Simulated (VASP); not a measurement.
# Sb2Ru (Pnnm) in VASP: single point with r2SCAN

Aim: the single point of Sb2Ru with r2SCAN.

All numbers are computed with VASP 6.6.1; they aren't measurements. Logs are shortened: lines on timing, memory, paths and dates and some standing lists are left out, and cuts for length are marked.

### 1 The cell of the first run

Symmetry: Pnnm, No. 58, orthorhombic system. Conventional cell: a = 6.116 Å, b = 6.907 Å, c = 3.359 Å, α = 90.00°, β = 90.00°, γ = 90.00°. Within 3.6 Å of Sb (site symmetry m) lie 3 Ru at 2.73 Å and 3 Sb at 2.99 to 3.36 Å. Within 3.6 Å of Ru (site symmetry 2/m) lie 6 Sb at 2.73 Å and 2 Ru at 3.36 Å.

### 2 Single point, r2SCAN (23.65 Å³/atom)

Contents of POSCAR:

```
Sb2Ru
1.0
    6.1155837513      0.0000000000      0.0000000000
    0.0000000000      6.9070155590      0.0000000000
    0.0000000000      0.0000000000      3.3590860356
Sb Ru
4 2
Direct
    0.1860349643      0.3595897941      0.0000000000
    0.8139650357      0.6404102059      0.0000000000
    0.6860349643      0.1404102059      0.5000000000
    0.3139650357      0.8595897941      0.5000000000
    0.0000000000      0.0000000000      0.0000000000
    0.5000000000      0.5000000000      0.5000000000
```

Contents of INCAR.step1:

```
PREC = Accurate
ENCUT = 520
ISMEAR = 0
SIGMA = 0.01
LREAL = F
LASPH = T
NELM = 60
NBANDS = 33
GGA = PE
ALGO = Normal
EDIFF = 1E-4
LWAVE = T
LCHARG = F
```

Contents of INCAR.step2:

```
PREC = Accurate
ENCUT = 520
EDIFF = 1E-6
ISMEAR = 0
SIGMA = 0.01
LREAL = F
LASPH = T
NELM = 60
ALGO = Normal
ISIF = 2
LWAVE = F
LCHARG = F
METAGGA = R2SCAN
LMIXTAU = T
NBANDS = 33
ISTART = 1
```

Contents of KPOINTS:

```
regular mesh
0
Gamma
  6 6 12
```

Potentials or basis: VASP PAW PBE potentials, release 64 (Sb, Ru_pv).

Started as:

```bash
> cat potpaw_PBE.64/Sb/POTCAR potpaw_PBE.64/Ru_pv/POTCAR > POTCAR
> cp INCAR.step1 INCAR
> mpirun -np 1 vasp_std > vasp.out
> cp INCAR.step2 INCAR
> mpirun -np 1 vasp_std > vasp.out
```

OUTCAR:

```text
PREC = Accurate
   ENCUT = 520
   EDIFF = 1E-6
   ISMEAR = 0
   LREAL = F
   LASPH = T
   NELM = 60
   ISIF = 2
   METAGGA = R2SCAN
   ISTART = 1

 ion  position               nearest neighbor table
   1  0.186  0.360  0.000-   6 2.73   6 2.73   5 2.73   2 2.99
   2  0.814  0.640  0.000-   6 2.73   6 2.73   5 2.73   1 2.99
   3  0.686  0.140  0.500-   5 2.73   5 2.73   6 2.73   4 2.99
   4  0.314  0.860  0.500-   5 2.73   5 2.73   6 2.73   3 2.99
   5  0.000  0.000  0.000-   3 2.73   4 2.73   3 2.73   4 2.73   1 2.73   2 2.73
   6  0.500  0.500  0.500-   1 2.73   2 2.73   1 2.73   2 2.73   3 2.73   4 2.73

  LATTYP: Found a simple orthorhombic cell.
 ALAT       =     3.3590860356
 B/A-ratio  =     1.8206094415
 C/A-ratio  =     2.0562187112

  Lattice vectors:

 A1 = (   0.0000000000,   0.0000000000,   3.3590860356)
 A2 = (   6.1155837513,   0.0000000000,   0.0000000000)
 A3 = (   0.0000000000,   6.9070155590,   0.0000000000)

Analysis of symmetry for initial positions (statically):
=====================================================================
 Subroutine PRICEL returns:
 Original cell was already a primitive cell.

 Routine SETGRP: Setting up the symmetry group for a
 simple orthorhombic supercell.

 Subroutine GETGRP returns: Found  8 space group operations
 (whereof  4 operations were pure point group operations)
 out of a pool of  8 trial point group operations.

The static configuration has the point symmetry C_2h.
 The point group associated with its full space group is D_2h.

Analysis of symmetry for dynamics (positions and initial velocities):
=====================================================================
 Subroutine PRICEL returns:
 Original cell was already a primitive cell.

 Routine SETGRP: Setting up the symmetry group for a
 simple orthorhombic supercell.

 Subroutine GETGRP returns: Found  8 space group operations
 (whereof  4 operations were pure point group operations)
 out of a pool of  8 trial point group operations.

The dynamic configuration has the point symmetry C_2h.
 The point group associated with its full space group is D_2h.

 Subroutine INISYM returns: Found  8 space group operations
 (whereof  4 operations are pure point group operations),
 and found     1 'primitive' translations

----------------------------------------------------------------------------------------

                                     Primitive cell

  volume of cell :     141.8892

  direct lattice vectors                    reciprocal lattice vectors
     6.115583751  0.000000000  0.000000000     0.163516688  0.000000000  0.000000000
     0.000000000  6.907015559  0.000000000     0.000000000  0.144780331  0.000000000
     0.000000000  0.000000000  3.359086036     0.000000000  0.000000000  0.297700026

  length of vectors
     6.115583751  6.907015559  3.359086036     0.163516688  0.144780331  0.297700026

  position of ions in fractional coordinates (direct lattice)
     0.186034964  0.359589794  0.000000000
     0.813965036  0.640410206  0.000000000
     0.686034964  0.140410206  0.500000000
     0.313965036  0.859589794  0.500000000
     0.000000000  0.000000000  0.000000000
     0.500000000  0.500000000  0.500000000

  ion indices of the primitive-cell ions
   primitive index   ion index
                 1           1
                 2           2
                 3           3
                 4           4
                 5           5
                 6           6

----------------------------------------------------------------------------------------

 KPOINTS: regular mesh

Automatic generation of k-mesh.
 Grid dimensions read from file:
 generate k-points for:    6    6   12

 Generating k-lattice:

  Cartesian coordinates                     Fractional coordinates (reciprocal lattice)
     0.027252781  0.000000000  0.000000000     0.166666667  0.000000000  0.000000000
     0.000000000  0.024130055  0.000000000     0.000000000  0.166666667  0.000000000
     0.000000000  0.000000000  0.024808335     0.000000000  0.000000000  0.083333333

  Length of vectors
     0.027252781  0.024130055  0.024808335

  Shift w.r.t. Gamma in fractional coordinates (k-lattice)
     0.000000000  0.000000000  0.000000000

 Subroutine IBZKPT returns following result:
 ===========================================

 Found    112 irreducible k-points:

 Following reciprocal coordinates:
            Coordinates               Weight
  0.000000  0.000000  0.000000      1.000000
  0.166667  0.000000  0.000000      2.000000
  0.333333  0.000000  0.000000      2.000000
  0.500000  0.000000  0.000000      1.000000
  0.000000  0.166667  0.000000      2.000000
  0.166667  0.166667  0.000000      4.000000
[... 16 lines left out ...]
  0.333333  0.166667  0.083333      8.000000
  0.500000  0.166667  0.083333      4.000000
 [... further k-points ...]
   k-points           NKPTS =    112   k-points in BZ     NKDIM =    112   number of bands    NBANDS=     33
   number of dos      NEDOS =    301   number of ions     NIONS =      6
   total plane-waves  NPLWV =  72576
   dimension x,y,z NGX =    48 NGY =   54 NGZ =   28
   dimension x,y,z NGXF=    96 NGYF=  108 NGZF=   56
   ions per type =               4   2
   NGX,Y,Z   is equivalent  to a cutoff of  13.05, 13.00, 13.86 a.u.
   NGXF,Y,Z  is equivalent  to a cutoff of  26.10, 25.99, 27.72 a.u.
 SYSTEM =  unknown system
   PREC   = accura    normal or accurate (medium, high low for compatibility)
   ISTART =      1    job   : 0-new  1-cont  2-samecut
   ICHARG =      0    charge: 1-file 2-atom 10-const
   ISPIN  =      1    spin polarized calculation?
   LNONCOLLINEAR =      F non collinear calculations
   LSORBIT =      F    spin-orbit coupling
   LASPH  =      T    aspherical Exc in radial PAW
   ENCUT  =  520.0 eV  38.22 Ry    6.18 a.u.  11.37 12.84  6.25*2*pi/ulx,y,z
   NELM   =     60;   NELMIN=  2; NELMDL=  0     # of ELM steps
   EDIFF  = 0.1E-05   stopping-criterion for ELM
   LREAL  =      F    real-space projection
   EDIFFG = 0.1E-04   stopping-criterion for IOM
   NSW    =      0    number of steps for IOM
   IBRION =     -1    ionic relax: 0-MD 1-quasi-New 2-CG
   NFREE  =      0    steps in history (QN), initial steepest desc. (CG)
   ISIF   =      2    stress and relaxation
   ISYM   =      2    0-nonsym 1-usesym 2-fastsym
   POTIM  = 0.5000    time-step for ionic-motion
   TEBEG  =    0.0;   TEEND  =   0.0 temperature during run
   PSTRESS=    0.0 pullay stress
   NELECT =      48.0000    total number of electrons
   NUPDOWN=      -1.0000    fix difference up-down
   EMIN   =  10.00;   EMAX   =-10.00  energy-range for DOS
   EFERMI =   0.00;   METHOD = LEGACY
   ISMEAR =     0;   SIGMA  =   0.01  broadening in eV -4-tet -1-fermi 0-gaus
   EFERMI_NEDOS =   21; number of points for ismear=-14 and -15
   IALGO  =     38    algorithm
   IMIX   =      4    mixing-type and parameters
     AMIX     =   0.40;   BMIX     =  1.00
     AMIX_MAG =   1.60;   BMIX_MAG =  1.00
  volume/ion in A,a.u.               =      23.65       159.59
  Fermi-wavevector in a.u.,A,eV,Ry     =   1.140702  2.155614 17.703905  1.301200
  Thomas-Fermi vector in A             =   2.277403
   LORBIT       =      0    0 simple, 1 ext, 2 COOP (PROOUT), +10 PAW based schemes
   METAGGA = R2SCAN    functional components
   LHFCALC =     F    Hartree Fock is set to
   AEXX    =    0.0000 exact exchange contribution
   IVDW    =     0    specifies the selected vdW correction
   LEPSILON=     F    determine dielectric tensor
   LRPA    =     F    only Hartree local field effects (RPA)
 non-spin polarized calculation
 Gauss-broadening in eV      SIGMA  =   0.01
  energy-cutoff  :      520.00
  volume of cell :      141.89
 maximum number of plane-waves:      3850
 NGX is ok and might be reduce to    48
   NGX = 23   NGY = 25   NGZ = 13

 number of electron      48.0000016 magnetization

 Free energy of the ion-electron system (eV)
  ---------------------------------------------------
  ext. energy  EPLUGINS =         0.00000000
  ---------------------------------------------------
  free energy    TOTEN  =      -154.99318821 eV

  energy without entropy =     -154.99318821  energy(sigma->0) =     -154.99318821

 E-fermi :   7.9819     XC(G=0): -11.3044

 val. band max:        7.9286003397   @ k =   0.5000   0.5000   0.5000
 cond. band min:       8.0791231692   @ k =   0.0000   0.0000   0.2500
 fundamental gap:      0.1505228294
 Fermi energy:         7.9819445412

 k-point     1 :       0.0000    0.0000    0.0000
  band No.  band energies     occupation
      1     -35.6517      2.00000
      2     -35.6510      2.00000
      3     -35.6044      2.00000
      4     -35.6033      2.00000
      5     -35.3364      2.00000
      6     -35.3345      2.00000
[... 25 lines left out ...]
     32      13.8605      0.00000
     33      14.1295      0.00000

 k-point     2 :       0.1667    0.0000    0.0000
  band No.  band energies     occupation
      1     -35.6517      2.00000
      2     -35.6510      2.00000
      3     -35.6043      2.00000
      4     -35.6034      2.00000
      5     -35.3362      2.00000
      6     -35.3346      2.00000
[... 25 lines left out ...]
     32      13.7479      0.00000
     33      13.8343      0.00000
[... 754 lines left out ...]
     32      12.5742      0.00000
     33      14.1161      0.00000

 k-point    24 :       0.5000    0.1667    0.0833
  band No.  band energies     occupation
      1     -35.6554      2.00000
      2     -35.6554      2.00000
      3     -35.6033      2.00000
      4     -35.6033      2.00000
      5     -35.3351      2.00000
      6     -35.3351      2.00000
[... 25 lines left out ...]
     32      12.2290      0.00000
     33      14.0752      0.00000

 [... further k-points ...]

------------------------ aborting loop because EDIFF is reached ----------------------------------------

  FORCE on cell =-STRESS in cart. coord.  units (eV):
  Direction    XX          YY          ZZ          XY          YZ          ZX
  --------------------------------------------------------------------------------------
  -------------------------------------------------------------------------------------
  Total       -8.2522788     -8.3392986     -8.3549959      0.0000000      0.0000000      0.0000000
  in kB      -93.1826369    -94.1652417    -94.3424923      0.0000000      0.0000000      0.0000000
  external PRESSURE =     -93.8967903 kB  Pullay stress =       0.0000000 kB

 VOLUME and BASIS-vectors are now :
 -----------------------------------------------------------------------------
  energy-cutoff  :      520.00
  volume of cell :      141.89
      direct lattice vectors                 reciprocal lattice vectors
     6.115583751  0.000000000  0.000000000     0.163516688  0.000000000  0.000000000
     0.000000000  6.907015559  0.000000000     0.000000000  0.144780331  0.000000000
     0.000000000  0.000000000  3.359086036     0.000000000  0.000000000  0.297700026

 POSITION                                       TOTAL-FORCE (eV/Angst)
 -----------------------------------------------------------------------------------
      1.13771      2.48369      0.00000         0.010504     -0.005569      0.000000
      4.97787      4.42332      0.00000        -0.010504      0.005569     -0.000000
      4.19550      0.96982      1.67954         0.010504      0.005569      0.000000
      1.92008      5.93720      1.67954        -0.010504     -0.005569     -0.000000
      0.00000      0.00000      0.00000         0.000000      0.000000      0.000000
      3.05779      3.45351      1.67954         0.000000      0.000000      0.000000
 -----------------------------------------------------------------------------------
    total drift:                               -0.000000     -0.000000     -0.000000

  FREE ENERGIE OF THE ION-ELECTRON SYSTEM (eV)
  ---------------------------------------------------
  free  energy   TOTEN  =      -154.9931882051 eV

  energy  without entropy=     -154.9931882051  energy(sigma->0) =     -154.99318821
```

Wall time 9.1 min (1 thread of Intel Xeon 6975P-C (Granite Rapids), shared host); peak memory 0.58 GiB.

Results:

- Free energy: -154.9932 eV
- Pressure: -9.4 GPa
- Largest force: 0.012 eV/Å
- Band gap on the k mesh: 0.15 eV (least direct gap 0.52 eV)

Forces in eV/Å, atoms in the order of the input:
```
Sb   0.011 -0.006  0.000
Sb  -0.011  0.006  0.000
Sb   0.011  0.006  0.000
Sb  -0.011 -0.006  0.000
Ru   0.000  0.000  0.000
Ru   0.000  0.000  0.000
```

Stress tensor (GPa, compression positive):
```
-9.32  0.00  0.00
 0.00 -9.42  0.00
 0.00  0.00 -9.43
```

Caveat: the cell stands under tension; the PAW data sets were made with another functional, which shifts forces and pressure a little; spin-orbit coupling is left out, which moves the levels of the heavy elements. A k mesh can miss the band edges.
